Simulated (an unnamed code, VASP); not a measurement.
**Cross-check of CrAgO2 between VASP and the unnamed code**

Aim: how closely do two programs agree when they are given the same cell, functional and k mesh? The cell is taken from a series of runs on this material, whose earlier steps may have relaxed, scaled, displaced or heated it; both programs get it as it stands.

Main program and level: unnamed code; plane waves, with VASP 6.6.1 beside it; PBEsol, DFT+U.

## (1) Starting point

Symmetry: R-3m, No. 166, trigonal system. The conventional cell has a = 2.985 Å, b = 2.985 Å, c = 18.510 Å, α = 90.00°, β = 90.00°, γ = 120.00°. Nearest to Cr lie 6 O at 2.00 Å. Nearest to Ag lie 2 O at 2.07 Å. Nearest to O lie 3 Cr at 2.00 Å and 1 Ag at 2.07 Å. Farther neighbours and most contacts between anions are not listed.

## (2) the unnamed code: relaxation of cell and atoms, PBEsol, DFT+U

The unnamed code runs on its default PAW (the set named soft_2) files.

The relaxed volume is the usual yardstick between codes: in a stiff, nearly cubic crystal its relative difference is about their pressure difference at one cell divided by the bulk modulus.

Contents of input.yaml:

```yaml
crystal:
  lattice:
    - [1.4925, 0.8616952768, 6.17]
    - [-1.4925, 0.8616952768, 6.17]
    - [0.0, -1.7233905535, 6.17]
  atoms:
    - { symbol: Cr, position: [0.5, 0.5, 0.5], spin: 3.0 }
    - { symbol: Ag, position: [0.0, 0.0, 0.0] }
    - { symbol: O, position: [0.1119, 0.1119, 0.1119] }
    - { symbol: O, position: [0.8881, 0.8881, 0.8881] }
kpoints:
  mp_grid: { grid: [9, 9, 9] }
hamiltonian:
  xc: pbesol
  hubbard: { sites: [{ species: Cr, l: d, u_eff: 1.9 }] }
scf:
  occupations: { method: gaussian, width: 0.02 }
output:
  forces: true
  stress: true
  eigenvalues: true
  populations: true
magnetization:
  spin_polarized: true
relax:
  adjacent_minimum: "off"
  f_tol: 0.005
  max_steps: 60
  cell: { stress_tol: 0.03 }
```

Run with:

```
$ dft run input.yaml --threads 4 --pin off --max-ram 8192MiB --backend cpu --events-out ev --progress --plain --runs-dir out
```

Numbers of over 12 decimals in the logs are rounded to 6 here.

What it wrote:

```text
basis.fft_grid_basis auto: the FFT boxes are laid along the combinations [[1, 0, -1], [0, 1, -1], [0, 0, 1]] of the cell's own vectors, 2.985, 2.985 and 6.406 Å long. The dense box has 20×20×45 points. Along the cell's own vectors, as sized, it would have 45×45×45, 5.06 times as many. Of the 12 symmetry operations that the crystal satisfies within crystal.symmetry.tolerance (time reversal apart; of a slab, those that [...]
Cr: projections on atomic orbitals take those of the free atom [Ne] 3s2 3p6 3d5 4s1, of charge +0.00 (hamiltonian.pseudopotentials.projection_atoms); the dataset's partial waves leave at most 7.0e-7 of an orbital's norm unspanned inside its sphere
Ag: projections on atomic orbitals take those of the free atom [Ar 3d10] 4s2 4p6 4d10 5s1, of charge +0.00 (hamiltonian.pseudopotentials.projection_atoms); the dataset's partial waves leave at most 1.2e-5 of an orbital's norm unspanned inside its sphere
O: projections on atomic orbitals take those of the free atom [He] 2s2 2p4, of charge +0.00 (hamiltonian.pseudopotentials.projection_atoms); the dataset's partial waves leave at most 1.9e-8 of an orbital's norm unspanned inside its sphere
Engine: dft, aarch64-unknown-linux-gnu
Pseudopotentials: kind: paw
Pseudopotential: Cr, paw, valence charge 14, recommended cutoff 420 eV (normal), Cr.paw
Pseudopotential: Ag, paw, valence charge 19, recommended cutoff 420 eV (normal), Ag.paw
Pseudopotential: O, paw, valence charge 6, recommended cutoff 420 eV (normal), O.paw
Functional definition: PBEsol
  exchange = pbesol_x
  correlation = pbesol_c
Crystal: 4 atoms, lattice volume = 47.611 Å³
Basis set: ecut = 420 eV, 915 PW (Γ), FFT grids on a1−a3, a2−a3, a3, exchange–correlation on 40×40×90 points (8 copies of the dense FFT grid, shifted against one another)
Bands: 29, of which v1, the nominal top of the filled ones, is band 23 counted from 1 (22 counted from 0)
Symmetry: 12 space group operations
Space group: R-3m (ITA 166), of the structure as read, at distance tolerance 3.6e-5 Å
Magnetic group: BNS 166.97 (UNI 1327), of the structure as read, at distance tolerance 3.6e-5 Å
k-points: 85 of 729
Non-local potential: Cr, projectors of the file, l = 0: 3, l = 1: 2, l = 2: 3, l = 3: 1
Non-local potential: Ag, projectors of the file, l = 0: 3, l = 1: 2, l = 2: 2, l = 3: 1
Non-local potential: O, projectors of the file, l = 0: 2, l = 1: 2, l = 2: 1
PAW form: soft (Blöchl's): semilocal exchange-correlation on the pseudo side does not see the compensation charge
PAW frozen core: Cr, regenerated for the run's functional, and the local potential with it (the file was generated under x = pbe(κ = 0.804, μ = 0.219515), c = pbe(β = 0.066725))
PAW frozen core: Ag, regenerated for the run's functional, and the local potential with it (the file was generated under x = pbe(κ = 0.804, μ = 0.219515), c = pbe(β = 0.066725))
PAW frozen core: O, regenerated for the run's functional, and the local potential with it (the file was generated under x = pbe(κ = 0.804, μ = 0.219515), c = pbe(β = 0.066725))
PAW one-centre angular grid: Cr, 590 points (default); XC on 64 Gauss nodes
PAW one-centre angular grid: Ag, 590 points (default); XC on 64 Gauss nodes
PAW one-centre angular grid: O, 110 points (default); XC on 64 Gauss nodes
Initial density: superposition of atomic densities (chi_scale 0.1, normalization cell, long waves kept (reshape's long-wave potential 0.55 eV rms))
Starting moments: Σ|m| = 3 μB on 1 of 4 sites
Initial wavefunctions: pseudopotential atomic-orbital guess
Functional: x = pbesol(κ = 0.804, μ = 0.123457), c = pbesol(β = 0.046)
SCF iter   1: F=—  HF=-11991.898561 eV  |F-HF|=—  |Δ(HF+E_count)|=         —  Δρ=4.60e-2 (↑4.38e-2 ↓4.60e-2)  dr2=4.39e0  dr2_m=2.24e-1  M=2.866 μB ∫|m|=3.138 μB  β_m=1.00  ethr=3.10e-3  ⟨swp⟩=5.1  Hψ=17244  notcnv=0
preconditioner: auto → none  [insulator: Δε(μ)=0.021 eV  Ē_g=11.080 eV  σ=0.020 eV  W_gap=0.52  n_scr=16 (ndim 8)  ℏωp=29.0 eV  f_vac=0.000  D(μ)=2.57/eV (n_scr^D=30)  ε∞_Penn≈7.8]
SCF iter   2: F=—  HF=-11992.135613 eV  |F-HF|=—  |Δ(HF+E_count)|=   2.37e-1  Δρ=5.01e-2 (↑5.01e-2 ↓1.96e-2)  dr2=2.36e0  dr2_m=2.08e-1  M=3.000 μB ∫|m|=3.342 μB  β_m=1.00  ethr=3.10e-3  ⟨swp⟩=2.2  Hψ=10005  notcnv=0  defer=233
SCF iter   3: F=—  HF=-11991.941859 eV  |F-HF|=—  |Δ(HF+E_count)|=   1.94e-1  Δρ=1.73e-2 (↑1.73e-2 ↓1.20e-2)  dr2=1.59e-1  dr2_m=9.51e-3  M=3.000 μB ∫|m|=3.243 μB  β_m=0.30  ethr=3.10e-3  ⟨swp⟩=2.0  Hψ=7370  notcnv=0  defer=212
[...]
Crystal: 4 atoms, lattice volume = 47.299 Å³
iter 1 solved again at ethr=1.62e-9 eV; its pass at ethr=3.10e-3 eV (dr2=7.28e-7 eV) is discarded
SCF iter   1: F=—  HF=-11992.254800 eV  |F-HF|=—  |Δ(HF+E_count)|=         —  Δρ=2.71e-5 (↑2.71e-5 ↓2.02e-5)  dr2=5.48e-7  dr2_m=5.71e-8  M=3.000 μB ∫|m|=3.143 μB  β_m=0.30  ethr=1.62e-9  ⟨swp⟩=2.2  Hψ=21649  notcnv=0
preconditioner: auto → none  [insulator: Δε(μ)=1.163 eV  Ē_g=10.835 eV  σ=0.020 eV  W_gap=1.00  n_scr=16 (ndim 8)  ℏωp=29.1 eV  f_vac=0.010  D(μ)=0.00/eV (n_scr^D=0)  ε∞_Penn≈8.2]
[...]
iter 1 solved again at ethr=3.49e-8 eV; its pass at ethr=3.10e-3 eV (dr2=1.57e-5 eV) is discarded
SCF iter   1: F=—  HF=-11992.254798 eV  |F-HF|=—  |Δ(HF+E_count)|=         —  Δρ=2.24e-6 (↑2.24e-6 ↓1.17e-6)  dr2=5.52e-10  dr2_m=9.40e-10  M=3.000 μB ∫|m|=3.143 μB  β_m=0.30  ethr=3.49e-8  ⟨swp⟩=3.0  Hψ=30947  notcnv=0
eigensolver tolerance schedule: the retry pair's looser diagonalisation over-reported the residual by 28477.36 of it (diagonalisation noise at 0.47 of the residual, at the tolerance the schedule requests for it); recorded, not acted on — ethr = c·dr2/N_el stays at c = 1.0e-1
preconditioner: auto → none  [insulator: Δε(μ)=1.163 eV  Ē_g=10.834 eV  σ=0.020 eV  W_gap=1.00  n_scr=16 (ndim 8)  ℏωp=29.1 eV  f_vac=0.010  D(μ)=0.00/eV (n_scr^D=0)  ε∞_Penn≈8.2]
SCF iter   2: F=—  HF=-11992.254796 eV  |F-HF|=—  |Δ(HF+E_count)|=   1.76e-6  Δρ=1.71e-6 (↑1.71e-6 ↓8.41e-7)  dr2=2.47e-10  dr2_m=5.50e-10  M=3.000 μB ∫|m|=3.143 μB  β_m=0.65  ethr=1.23e-12  ⟨swp⟩=3.0  Hψ=9622  notcnv=0
SCF iter   3: F=—  HF=-11992.254796 eV  |F-HF|=—  |Δ(HF+E_count)|=   2.35e-9  Δρ=1.24e-6 (↑1.24e-6 ↓8.40e-7)  dr2=2.43e-9  dr2_m=9.90e-11  M=3.000 μB ∫|m|=3.143 μB  β_m=0.52  ethr=1.00e-12  ⟨swp⟩=2.0  Hψ=8590  notcnv=0
SCF iter   4: F=—  HF=-11992.254796 eV  |F-HF|=—  |Δ(HF+E_count)|=  3.42e-10  Δρ=3.62e-7 (↑3.21e-7 ↓3.62e-7)  dr2=1.66e-10  dr2_m=8.77e-12  M=3.000 μB ∫|m|=3.143 μB  β_m=0.43  ethr=1.00e-12  ⟨swp⟩=2.1  Hψ=8486  notcnv=0
SCF iter   5: F=—  HF=-11992.254796 eV  |F-HF|=—  |Δ(HF+E_count)|=  2.73e-11  Δρ=2.16e-7 (↑2.16e-7 ↓1.63e-7)  dr2=1.50e-11  dr2_m=7.00e-12  M=3.000 μB ∫|m|=3.143 μB  β_m=0.58  ethr=1.00e-12  ⟨swp⟩=1.0  Hψ=4930  notcnv=0
SCF iter   6: F=-11992.254796 eV  HF=-11992.254796 eV  |F-HF|=3.64e-12  |Δ(HF+E_count)|=  5.46e-12  Δρ=9.31e-8 (↑9.31e-8 ↓8.30e-8)  dr2=4.31e-12  dr2_m=1.43e-12  M=3.000 μB ∫|m|=3.143 μB  ethr=1.00e-12  ⟨swp⟩=4.6  Hψ=16738  notcnv=0
SCF 8 converged in 6 iterations: F = -11992.254796 eV  dr2 = 4.31e-12
relax step   8: F+E_penalty+E_count = -11992.25479638 eV  Δ(F+E_penalty+E_count) = +3.921e-6 eV  max|allowed force component| = 1.255e-4 eV/Å  Δτ_max = 0.0000 Å  P = -0.002 GPa  Ω = 47.299 Å³  stress off target by 2.11e-3 GPa  SCF on the basis re-selected at this cell (its energy is not comparable with the rows above)  (6 SCF iters)
basis re-selected at this cell: Δ(F+E_penalty+E_count) = +3.921e-6 eV, ΔP = -0.000 GPa vs the last step (what re-selecting the basis moved, of the pressure what is left beyond the Pulay correction that the steps carried, after the strain that the cell walked since its last selection, with what the two solves' SCF thresholds leave and, on support functions, any second-order correction that the steps lacked; it is no m [...]
SCF converged after 6 iterations
Magnetization: 3.0000 μB (24.0000 up, 21.0000 down)
Absolute magnetization: 3.1453 μB (∫|ρ↑−ρ↓|, with the PAW one-centre terms)
Spin contamination: 0.0284 ħ² per cell (⟨S²⟩ above its minimum at these occupations)
Per-site moments (μB) at R_I (Å): [(2.433261, 0.819105), (0.00835551, 0.856823), (-0.020118, 0.819105), (-0.020118, 0.819105)]
Free energy (F): -11992.254796 eV
Harris-Foulkes:  -11992.254796 eV  (|F-HF|=3.64e-12)
Internal energy: -11992.254796 eV  (E = F + TS)
E sigma→0 (E₀):  -11992.254796 eV
Fermi energy:    13.096685 eV
--- Per-component energies (eV) ---
  E_band       = -509.839381
  E_kinetic    = 1216.408571
  E_local      = -4598.786399  (includes V_loc(G=0)·N_el)
  E_nonlocal   = 262.868143
  E_hartree    = 1964.554887
  E_xc         = -465.629203
  E_vxc        = -595.813127  (∫ρ·V_xc dr)
  E_hubbard    = 1.066576  (on-site DFT+U / exact-exchange correction)
  E_vhub       = -2.038040  (the Hubbard potential's part of the band-sum identity)
  E_paw        = -5307.590252  (= ΣΔE_a)
  E_vpaw       = -721.593782  (= ΣTr[D̂ρ^β])
  E_aug_tail   = 0.005537  (compensation charges beyond the density's cutoff)
  E_ewald      = -5065.705970
  E_core_change = 0.553314  (= ΣΔE_core)
  E_smearing   = -0.000000  (= −TS)
  E_closure    = 0.000000  (closes the sum)
  Σ components = -11992.254796   (vs F -11992.254796, Δ=0.00e0)
--- Forces (eV/Å), atoms counted from 1 ---
  atom   1  Cr    -0.00000000     0.00000000     0.00000000
  atom   2  Ag    -0.00000000    -0.00000000    -0.00000000
  atom   3  O      0.00000000    -0.00000000    -0.00012552
  atom   4  O     -0.00000000     0.00000000     0.00012552
  max |Σ_I F_I| component: 1.85e-17 eV/Å
--- Stress (GPa, compression-positive) ---
       -0.001326       0.000000      -0.000000
        0.000000      -0.001326      -0.000000
       -0.000000      -0.000000      -0.002113
  P = ⅓ Tr σ = -0.0016 GPa (-0.016 kbar)
--- Band table (eV; the first three rows and the last of 170) ---
  k-point 0 ↑: bands = [... 19 lower, 10.3963, 10.3963, 10.9838, 10.9838, 11.4211, 14.3212, 16.0487, 16.0487, ... 2 higher]
  k-point 1 ↑: bands = [... 19 lower, 9.7115, 9.9052, 11.2853, 11.4249, 11.4831, 14.4955, 15.6891, 15.9802, ... 2 higher]
  k-point 2 ↑: bands = [... 19 lower, 9.6945, 10.0094, 11.4459, 11.6976, 11.8090, 14.6542, 15.3241, 15.8571, ... 2 higher]
  k-point 84 ↓: bands = [... 19 lower, 10.7253, 10.9194, 15.0062, 15.6297, 15.6900, 16.3278, 17.4210, 17.4611, ... 2 higher]
Occupation matrices written to <dir>
--- Relaxed structure (6 steps of the walk, 6 accepted, 2 SCFs on fresh bases) ---
  F+E_penalty+E_count = -11992.25479638 eV   max|allowed force component| = 1.255e-4 eV/Å   (the final SCF, on the basis selected at the relaxed cell)
  cell:  # Å, volume = 47.2989 Å³
    - [1.493105, 0.862045, 6.124630]
    - [-1.493105, 0.862045, 6.124630]
    - [0, -1.724089, 6.124630]
  atoms:
    - { symbol: Cr, position: [0.500000, 0.500000, 0.500000] }
    - { symbol: Ag, position: [0, 0, 0] }
    - { symbol: O, position: [0.113049, 0.113049, 0.113049] }
    - { symbol: O, position: [0.886951, 0.886951, 0.886951] }
--- Löwdin populations: 4 sites ---
  site symbol       q [e]    m [muB]
     0     Cr     12.7831     2.9201
     1     Ag     18.4708     0.0568
     2      O      6.7766    -0.0118
     3      O      6.7766    -0.0118
  spilling = 0.004286 (of n_electrons = 45.000000)
```

Wall time 61 s (4 threads of Arm Neoverse N1, shared host); peak memory 0.6 GiB.

In the SCF lines HF is the Harris–Foulkes energy and dr2 the Hartree energy of the density residual, in eV; the loop may stop once dr2 is under the threshold and the program's other checks hold. Hψ counts applications of the Hamiltonian.

(Continued in part 2 of 2.)

[Lines on the potential files, build, host, timing and source positions are cut from VASP's logs without a mark.]

[Logs are printed without paths, hosts, clocks, repeated set-up lines and the standing remarks that a program may print on its own settings, such as how far it seeks lower states.]

[Hosts, paths, dates, database ids (printed as entryN), source tags and the programs' standing remarks are cut or masked in the printed files.]

[VASP runs that did not converge can be left out without a line of their own.]
